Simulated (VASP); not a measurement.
# LaNi3Rh2 (Cmmm) in VASP: single point with PBEsol

Aim: the single point of LaNi3Rh2 with PBEsol.

All numbers are computed with VASP 6.6.1; they aren't measurements. Logs are shortened: lines on timing, memory, paths and dates and some standing lists are left out, and cuts for length are marked.

## (1) The cell of the first run

It takes space group Cmmm (No. 65, orthorhombic). Conventional cell: a = 5.245 Å, b = 8.621 Å, c = 3.967 Å, α = 90.00°, β = 90.00°, γ = 90.00°. La (site symmetry mmm) has 10 Ni at 2.95 to 3.29 Å and 8 Rh at 3.21 Å and 2 La at 3.97 Å within 4.0 Å. Ni (site symmetry m2m) has 5 Ni at 2.40 to 3.08 Å and 4 Rh at 2.51 Å and 3 La at 2.95 to 2.97 Å within 3.2 Å. Within 3.3 Å of Ni (site symmetry mmm) lie 4 Ni at 2.40 Å and 4 Rh at 2.52 Å and 4 La at 3.29 Å. Rh (site symmetry 2/m) has 6 Ni at 2.51 to 2.52 Å and 2 Rh at 2.62 Å and 4 La at 3.21 Å within 3.3 Å.

## (2) Single point, PBEsol

The input, INCAR:

```
SYSTEM = LaNi3Rh2
PREC = Accurate
ENCUT = 520
EDIFF = 1E-6
ISMEAR = 0
SIGMA = 0.05
LREAL = .FALSE.
LASPH = .TRUE.
NELM = 100
ALGO = Fast
ISIF = 2
LWAVE = .FALSE.
LCHARG = .FALSE.
GGA = PS
NBANDS = 44
```

The input, KPOINTS:

```
regular mesh
0
G
  8 8 8
  0 0 0
```

The input, POSCAR:

```
LaNi3Rh2
1.0
    2.6225231549     -4.3103146550      0.0000000000
    2.6225231549      4.3103146550      0.0000000000
    0.0000000000      0.0000000000      3.9672281007
La Ni Rh
1 3 2
Direct
    0.5000000000      0.5000000000      0.0000000000
    0.1560039223      0.8439960777      0.0000000000
    0.8439960777      0.1560039223      0.0000000000
    0.0000000000      0.0000000000      0.5000000000
    0.0000000000      0.5000000000      0.5000000000
    0.5000000000      0.0000000000      0.5000000000
```

Potentials or basis: VASP PAW PBE potentials, release 64 (La, Ni, Rh_pv).

Command:

```
$ cat potpaw_PBE.64/La/POTCAR potpaw_PBE.64/Ni/POTCAR potpaw_PBE.64/Rh_pv/POTCAR > POTCAR
$ mpirun -np 1 vasp_std > vasp.out
```

OUTCAR:

```text
SYSTEM = LaNi3Rh2
   PREC = Accurate
   ENCUT = 520
   EDIFF = 1E-6
   ISMEAR = 0
   LREAL = .FALSE.
   LASPH = .TRUE.
   NELM = 100
   ISIF = 2
   GGA = PS

 ion  position               nearest neighbor table
   1  0.500  0.500  0.000-   2 2.95   3 2.95   2 2.95   3 2.95   2 2.97   3 2.97   5 3.21   6 3.21
                             5 3.21   6 3.21   6 3.21   6 3.21   5 3.21   5 3.21   4 3.29   4 3.29
   2  0.156  0.844  0.000-   4 2.40   4 2.40   6 2.51   5 2.51   5 2.51   6 2.51   3 2.69   1 2.95
                             1 2.95   1 2.97   3 3.08   3 3.08
   3  0.844  0.156  0.000-   4 2.40   4 2.40   6 2.51   5 2.51   5 2.51   6 2.51   2 2.69   1 2.95
                             1 2.95   1 2.97   2 3.08   2 3.08
   4  0.000  0.000  0.500-   2 2.40   3 2.40   2 2.40   3 2.40   5 2.52   6 2.52   5 2.52   6 2.52
                             1 3.29   1 3.29   1 3.29   1 3.29
   5  0.000  0.500  0.500-   2 2.51   3 2.51   2 2.51   3 2.51   4 2.52   4 2.52   6 2.62   6 2.62
                             1 3.21   1 3.21   1 3.21   1 3.21
   6  0.500  0.000  0.500-   2 2.51   3 2.51   2 2.51   3 2.51   4 2.52   4 2.52   5 2.62   5 2.62
                             1 3.21   1 3.21   1 3.21   1 3.21

  LATTYP: Found a base centered orthorhombic cell.
 ALAT       =     5.2450463098
 B/A-ratio  =     1.6435754426
 C/A-ratio  =     0.7563761817

  Lattice vectors:

 A1 = (   2.6225231549,  -4.3103146550,   0.0000000000)
 A2 = (   2.6225231549,   4.3103146550,   0.0000000000)
 A3 = (   0.0000000000,   0.0000000000,   3.9672281007)

Analysis of symmetry for initial positions (statically):
=====================================================================
 Subroutine PRICEL returns:
 Original cell was already a primitive cell.

 Routine SETGRP: Setting up the symmetry group for a
 base centered orthorhombic supercell.

 Subroutine GETGRP returns: Found  8 space group operations
 (whereof  8 operations were pure point group operations)
 out of a pool of  8 trial point group operations.

The static configuration has the point symmetry D_2h.

Analysis of symmetry for dynamics (positions and initial velocities):
=====================================================================
 Subroutine PRICEL returns:
 Original cell was already a primitive cell.

 Routine SETGRP: Setting up the symmetry group for a
 base centered orthorhombic supercell.

 Subroutine GETGRP returns: Found  8 space group operations
 (whereof  8 operations were pure point group operations)
 out of a pool of  8 trial point group operations.

The dynamic configuration has the point symmetry D_2h.

 Subroutine INISYM returns: Found  8 space group operations
 (whereof  8 operations are pure point group operations),
 and found     1 'primitive' translations

----------------------------------------------------------------------------------------

                                     Primitive cell

  volume of cell :      89.6903

  direct lattice vectors                    reciprocal lattice vectors
     2.622523155 -4.310314655  0.000000000     0.190656086 -0.116000812  0.000000000
     2.622523155  4.310314655  0.000000000     0.190656086  0.116000812  0.000000000
     0.000000000  0.000000000  3.967228101     0.000000000  0.000000000  0.252065164

  length of vectors
     5.045437555  5.045437555  3.967228101     0.223172425  0.223172425  0.252065164

  position of ions in fractional coordinates (direct lattice)
     0.500000000  0.500000000  0.000000000
     0.156003922  0.843996078  0.000000000
     0.843996078  0.156003922  0.000000000
     0.000000000  0.000000000  0.500000000
     0.000000000  0.500000000  0.500000000
     0.500000000  0.000000000  0.500000000

  ion indices of the primitive-cell ions
   primitive index   ion index
                 1           1
                 2           2
                 3           3
                 4           4
                 5           5
                 6           6

----------------------------------------------------------------------------------------

 KPOINTS: regular mesh

Automatic generation of k-mesh.
 Grid dimensions read from file:
 generate k-points for:    8    8    8

 Generating k-lattice:

  Cartesian coordinates                     Fractional coordinates (reciprocal lattice)
     0.023832011 -0.014500102  0.000000000     0.125000000  0.000000000  0.000000000
     0.023832011  0.014500102  0.000000000     0.000000000  0.125000000  0.000000000
     0.000000000  0.000000000  0.031508145     0.000000000  0.000000000  0.125000000

  Length of vectors
     0.027896553  0.027896553  0.031508145

  Shift w.r.t. Gamma in fractional coordinates (k-lattice)
     0.000000000  0.000000000  0.000000000

 Subroutine IBZKPT returns following result:
 ===========================================

 Found    105 irreducible k-points:

 Following reciprocal coordinates:
            Coordinates               Weight
  0.000000  0.000000  0.000000      1.000000
  0.125000  0.000000  0.000000      4.000000
  0.250000  0.000000  0.000000      4.000000
  0.375000  0.000000  0.000000      4.000000
  0.500000  0.000000  0.000000      2.000000
  0.125000  0.125000  0.000000      2.000000
[... 16 lines left out ...]
  0.125000  0.000000  0.125000      8.000000
  0.250000  0.000000  0.125000      8.000000
 [... further k-points ...]
   k-points           NKPTS =    105   k-points in BZ     NKDIM =    105   number of bands    NBANDS=     44
   number of dos      NEDOS =    301   number of ions     NIONS =      6
   total plane-waves  NPLWV =  48000
   dimension x,y,z NGX =    40 NGY =   40 NGZ =   30
   dimension x,y,z NGXF=    80 NGYF=   80 NGZF=   60
   ions per type =               1   3   2
   NGX,Y,Z   is equivalent  to a cutoff of  13.18, 13.18, 12.57 a.u.
   NGXF,Y,Z  is equivalent  to a cutoff of  26.36, 26.36, 25.14 a.u.
 SYSTEM =  LaNi3Rh2
   PREC   = accura    normal or accurate (medium, high low for compatibility)
   ISTART =      0    job   : 0-new  1-cont  2-samecut
   ICHARG =      2    charge: 1-file 2-atom 10-const
   ISPIN  =      1    spin polarized calculation?
   LNONCOLLINEAR =      F non collinear calculations
   LSORBIT =      F    spin-orbit coupling
   LASPH  =      T    aspherical Exc in radial PAW
   ENCUT  =  520.0 eV  38.22 Ry    6.18 a.u.   9.38  9.38  7.38*2*pi/ulx,y,z
   NELM   =    100;   NELMIN=  2; NELMDL= -5     # of ELM steps
   EDIFF  = 0.1E-05   stopping-criterion for ELM
   LREAL  =      F    real-space projection
   EDIFFG = 0.1E-04   stopping-criterion for IOM
   NSW    =      0    number of steps for IOM
   IBRION =     -1    ionic relax: 0-MD 1-quasi-New 2-CG
   NFREE  =      0    steps in history (QN), initial steepest desc. (CG)
   ISIF   =      2    stress and relaxation
   ISYM   =      2    0-nonsym 1-usesym 2-fastsym
   POTIM  = 0.5000    time-step for ionic-motion
   TEBEG  =    0.0;   TEEND  =   0.0 temperature during run
   PSTRESS=    0.0 pullay stress
   NELECT =      71.0000    total number of electrons
   NUPDOWN=      -1.0000    fix difference up-down
   EMIN   =  10.00;   EMAX   =-10.00  energy-range for DOS
   EFERMI =   0.00;   METHOD = LEGACY
   ISMEAR =     0;   SIGMA  =   0.05  broadening in eV -4-tet -1-fermi 0-gaus
   EFERMI_NEDOS =   21; number of points for ismear=-14 and -15
   IALGO  =     68    algorithm
   IMIX   =      4    mixing-type and parameters
     AMIX     =   0.40;   BMIX     =  1.00
     AMIX_MAG =   1.60;   BMIX_MAG =  1.00
  volume/ion in A,a.u.               =      14.95       100.88
  Fermi-wavevector in a.u.,A,eV,Ry     =   1.514418  2.861835 31.204447  2.293462
  Thomas-Fermi vector in A             =   2.624078
   LORBIT       =      0    0 simple, 1 ext, 2 COOP (PROOUT), +10 PAW based schemes
   GGA     = PS    functional components
   LHFCALC =     F    Hartree Fock is set to
   AEXX    =    0.0000 exact exchange contribution
   IVDW    =     0    specifies the selected vdW correction
   LEPSILON=     F    determine dielectric tensor
   LRPA    =     F    only Hartree local field effects (RPA)
 non-spin polarized calculation
 RMM-DIIS sequential band-by-band and
 Gauss-broadening in eV      SIGMA  =   0.05
  energy-cutoff  :      520.00
  volume of cell :       89.69
 maximum number of plane-waves:      2438
 NGX is ok and might be reduce to    40
   NGX = 19   NGY = 19   NGZ = 15

 number of electron      70.9999971 magnetization

 Free energy of the ion-electron system (eV)
  ---------------------------------------------------
  ext. energy  EPLUGINS =         0.00000000
  ---------------------------------------------------
  free energy    TOTEN  =       -41.97320167 eV

  energy without entropy =      -41.96288557  energy(sigma->0) =      -41.96804362

 E-fermi :   9.8734     XC(G=0): -12.7370

 val. band max:        9.8697085218   @ k =  -0.3750   0.3750   0.3750
 cond. band min:       9.8747840300   @ k =   0.5000   0.2500   0.3750
 fundamental gap:      0.0050755083
 Fermi energy:         9.8734454447

 k-point     1 :       0.0000    0.0000    0.0000
  band No.  band energies     occupation
      1     -36.5356      2.00000
      2     -36.2090      2.00000
      3     -36.1568      2.00000
      4     -36.1380      2.00000
      5     -36.0418      2.00000
      6     -35.8826      2.00000
[... 36 lines left out ...]
     43      13.2917      0.00000
     44      13.3110      0.00000

 k-point     2 :       0.1250    0.0000    0.0000
  band No.  band energies     occupation
      1     -36.5182      2.00000
      2     -36.2071      2.00000
      3     -36.1588      2.00000
      4     -36.1484      2.00000
      5     -36.0387      2.00000
      6     -35.8941      2.00000
[... 36 lines left out ...]
     43      13.2985      0.00000
     44      13.3205      0.00000

 k-point     3 :       0.2500    0.0000    0.0000
  band No.  band energies     occupation
      1     -36.4689      2.00000
      2     -36.2014      2.00000
      3     -36.1809      2.00000
      4     -36.1645      2.00000
      5     -36.0291      2.00000
      6     -35.9235      2.00000
[... 36 lines left out ...]
     43      13.2928      0.00000
     44      13.3419      0.00000

 k-point     4 :       0.3750    0.0000    0.0000
  band No.  band energies     occupation
      1     -36.3963      2.00000
      2     -36.2376      2.00000
      3     -36.1930      2.00000
      4     -36.1730      2.00000
      5     -36.0130      2.00000
      6     -35.9587      2.00000
[... 882 lines left out ...]
     43      13.3216      0.00000
     44      13.5618      0.00000

 k-point    23 :       0.1250    0.0000    0.1250
  band No.  band energies     occupation
      1     -36.5179      2.00000
      2     -36.2080      2.00000
      3     -36.1591      2.00000
      4     -36.1484      2.00000
      5     -36.0386      2.00000
      6     -35.8941      2.00000
[... 36 lines left out ...]
     43      13.2910      0.00000
     44      13.3341      0.00000

 k-point    24 :       0.2500    0.0000    0.1250
  band No.  band energies     occupation
      1     -36.4687      2.00000
      2     -36.2023      2.00000
      3     -36.1809      2.00000
      4     -36.1649      2.00000
      5     -36.0291      2.00000
      6     -35.9235      2.00000
[... 36 lines left out ...]
     43      13.3541      0.00000
     44      13.3943      0.00000

 [... further k-points ...]

------------------------ aborting loop because EDIFF is reached ----------------------------------------

  FORCE on cell =-STRESS in cart. coord.  units (eV):
  Direction    XX          YY          ZZ          XY          YZ          ZX
  --------------------------------------------------------------------------------------
  -------------------------------------------------------------------------------------
  Total       -0.1845625     -0.1209876     -0.0624419      0.0000000      0.0000000      0.0000000
  in kB       -3.2969212     -2.1612549     -1.1154279      0.0000000      0.0000000      0.0000000
  external PRESSURE =      -2.1912014 kB  Pullay stress =       0.0000000 kB

 VOLUME and BASIS-vectors are now :
 -----------------------------------------------------------------------------
  energy-cutoff  :      520.00
  volume of cell :       89.69
      direct lattice vectors                 reciprocal lattice vectors
     2.622523155 -4.310314655  0.000000000     0.190656086 -0.116000812  0.000000000
     2.622523155  4.310314655  0.000000000     0.190656086  0.116000812  0.000000000
     0.000000000  0.000000000  3.967228101     0.000000000  0.000000000  0.252065164

 POSITION                                       TOTAL-FORCE (eV/Angst)
 -----------------------------------------------------------------------------------
      2.62252      0.00000      0.00000         0.000000     -0.000000     -0.000000
      2.62252      2.96546      0.00000         0.000000     -0.009179      0.000000
      2.62252     -2.96546      0.00000         0.000000      0.009179     -0.000000
      0.00000      0.00000      1.98361         0.000000     -0.000000     -0.000000
      1.31126      2.15516      1.98361         0.000000     -0.000000     -0.000000
      1.31126     -2.15516      1.98361        -0.000000     -0.000000     -0.000000
 -----------------------------------------------------------------------------------
    total drift:                                0.000000      0.000000     -0.000000

  FREE ENERGIE OF THE ION-ELECTRON SYSTEM (eV)
  ---------------------------------------------------
  free  energy   TOTEN  =       -41.9732016651 eV

  energy  without entropy=      -41.9628855698  energy(sigma->0) =      -41.96804362
```

Wall time 37 min (1 thread of Intel Xeon Platinum 8375C at 2.90GHz (Ice Lake), shared host); peak memory 0.53 GiB.

What came out:

* Free energy: -41.9732 eV
* Pressure: -0.2 GPa
* Largest force: 0.009 eV/Å
* Band gap on the k mesh: zero (an odd number of electrons rules out a gap without spin polarisation)

Forces on the atoms (eV/Å):
```
La   0.000  0.000  0.000
Ni   0.000 -0.009  0.000
Ni   0.000  0.009  0.000
Ni   0.000  0.000  0.000
Rh   0.000  0.000  0.000
Rh   0.000  0.000  0.000
```

Stress tensor (GPa, compression positive):
```
-0.33  0.00  0.00
 0.00 -0.22  0.00
 0.00  0.00 -0.11
```

Caveat: the PAW data sets were made with another functional, which shifts forces and pressure a little; spin-orbit coupling is left out, which moves the levels of the heavy elements. Spin polarisation is off, so any magnetic state and its effect on volume and gap are missing.
